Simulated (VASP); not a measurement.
The system is LuNiC2.

```
CELL_PARAMETERS angstrom
3.44770 0.00000 0.00000
0.00000 2.22836 2.95700
0.00000 -2.22836 2.95700
ATOMIC_POSITIONS crystal
Lu 0.00000 0.99823 0.99823
Ni 0.50000 0.38891 0.38891
C 0.50000 0.54479 0.85307
C 0.50000 0.85307 0.54479
```

The cell is a database's computed one.

* Program: VASP 6.6.1
* Task: relaxation of cell and atoms
* Functional: revPBE
* Potentials or basis: VASP PAW PBE potentials, release 64 (Lu, Ni, C)
* Cutoff: 600 eV
* k mesh: 6 × 6 × 6
* Occupations: fermi-dirac, width 0.05 eV
* Spin: collinear spin, ferromagnetic start
* Starting moments: [0.0, 1.0, 0.0, 0.0] μB

At the start: pressure 8.1 GPa; volume 11.36 Å³/atom.

Question: Where does the relaxation end?

Answer: Over 11 steps the energy falls by 12.1 meV/atom and the volume is 11.88 Å³/atom (+4.6 %); space group Amm2 (No. 38, to 0.05 Å); moment 0.00 μB per cell.

Step by step:
```tsv
step	energy change (eV)	largest force (eV/Å)	pressure (GPa)	volume (Å³)
1	0.0000	0.1570	8.10	45.44
2	0.0371	1.5053	-8.34	49.32
3	-0.0403	0.6174	0.55	47.01
4	-0.0267	1.2119	-0.40	48.02
5	-0.0475	0.1060	-0.07	47.39
6	-0.0475	0.1026	-0.07	47.38
7	-0.0481	0.0392	0.32	47.36
8	-0.0482	0.0356	0.30	47.36
9	-0.0483	0.1048	-0.02	47.47
10	-0.0484	0.0606	0.06	47.43
11	-0.0485	0.0044	-0.04	47.53
```

Final structure:
```
Lu Ni C
1.0
     3.50288    0.00000    0.00000
     0.00000    2.25880    3.00337
     0.00000   -2.25880    3.00337
Lu Ni C
1 1 2
Cartesian
  0.0000 0.0000 6.0041
  1.7514 0.0000 2.3293
  1.7514 -0.6903 4.1977
  1.7514 0.6903 4.1977
```

Caveat: the PAW data sets were made with another functional, which shifts forces and pressure a little.

Timing: the revPBE cell relaxation behind this (4 atoms in its input) needed 13 min of wall time on one MPI rank of Intel Xeon Platinum 8488C (Sapphire Rapids). Launch command: `mpirun -np 1 vasp_std > vasp.out`. The host was shared with other jobs, which can slow a run.
